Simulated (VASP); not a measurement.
Input:

```
Mg2Sn
1.0
    0.00000     3.37176     3.37176
    3.37176     0.00000     3.37176
    3.37176     3.37176     0.00000
Mg Sn
2 1
Cartesian
  1.68588   1.68588   1.68588
  5.05764   5.05764   5.05764
  0.00000   0.00000   0.00000
```

Level of theory: r2SCAN meta-GGA, VASP's PBE PAW potentials (set 64) (plane waves; VASP). Run with 520 eV cut-off, 7×7×7 Γ-centred mesh, tetrahedra with Blöchl corrections, potentials Mg Sn_d.

Unless said otherwise, spin-orbit coupling is left out, though it shifts the bands of the heavy elements here.

Give the energies of bands 7 to 12 at the high-symmetry points, in eV from the valence-band maximum.

```csv
band,Γ,X,U,L,W
7,0.00,-4.74,-4.31,-4.99,-3.90
8,0.00,-2.22,-3.66,-0.88,-3.90
9,0.00,-2.22,-1.88,-0.88,-2.81
10,2.05,0.19,0.68,1.15,2.96
11,2.41,0.41,2.97,2.49,3.39
12,2.41,7.93,5.76,2.49,3.39
```

The gap is indirect, 0.19 eV, from the valence maximum at Γ to the conduction minimum at X.

Measured: gap 0.36 eV (computed value off by -0.17 eV), as given by Byungki Ryu et al., Journal of the Korean Physical Society (2019), arXiv:1905.06140.

The compound is Mg2Sn in the antifluorite structure. It was relaxed first.
